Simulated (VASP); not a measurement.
Input of a VASP 6.6.1 run:

File INCAR:

```
SYSTEM = InAs
  PREC = Accurate
  ENCUT = 520
  EDIFF = 1E-6
  ISMEAR = -1
  SIGMA = 0.15
  LREAL = .FALSE.
  LASPH = .TRUE.
  NELM = 100
  ALGO = Normal
  ISIF = 2
  LWAVE = .FALSE.
  LCHARG = .FALSE.
  GGA = PE
  NBANDS = 16
```

File KPOINTS:

```
regular mesh
0
G
  12 12 12
  0 0 0
```

Contents of POSCAR:

```
InAs
1.0
    0.0000000000      2.8902027368      2.8902027368
    2.8902027368      0.0000000000      2.8902027368
    2.8902027368      2.8902027368      0.0000000000
In As
1 1
Direct
    0.0000000000      0.0000000000      0.0000000000
    0.7500000000      0.7500000000      0.7500000000
```

Potentials or basis: VASP PAW PBE potentials, release 64 (In_d, As).

The run is started by

```bash
$ cat potpaw_PBE.64/In_d/POTCAR potpaw_PBE.64/As/POTCAR > POTCAR
$ mpirun -np 1 vasp_std > vasp.out
```

Estimate the band gap on the k mesh.

0.50 eV, direct.

What does it give for the pressure?

16.1 GPa.

Caveat: spin-orbit coupling is left out, which moves the levels of the heavy elements. PBE gaps usually lie below the measured ones, often by a third to a half.

Run time: the PBE single point behind this (2 atoms in its input) took 47 s of wall time on one MPI rank of Intel Xeon 6975P-C. The host was shared, so the time is rough.
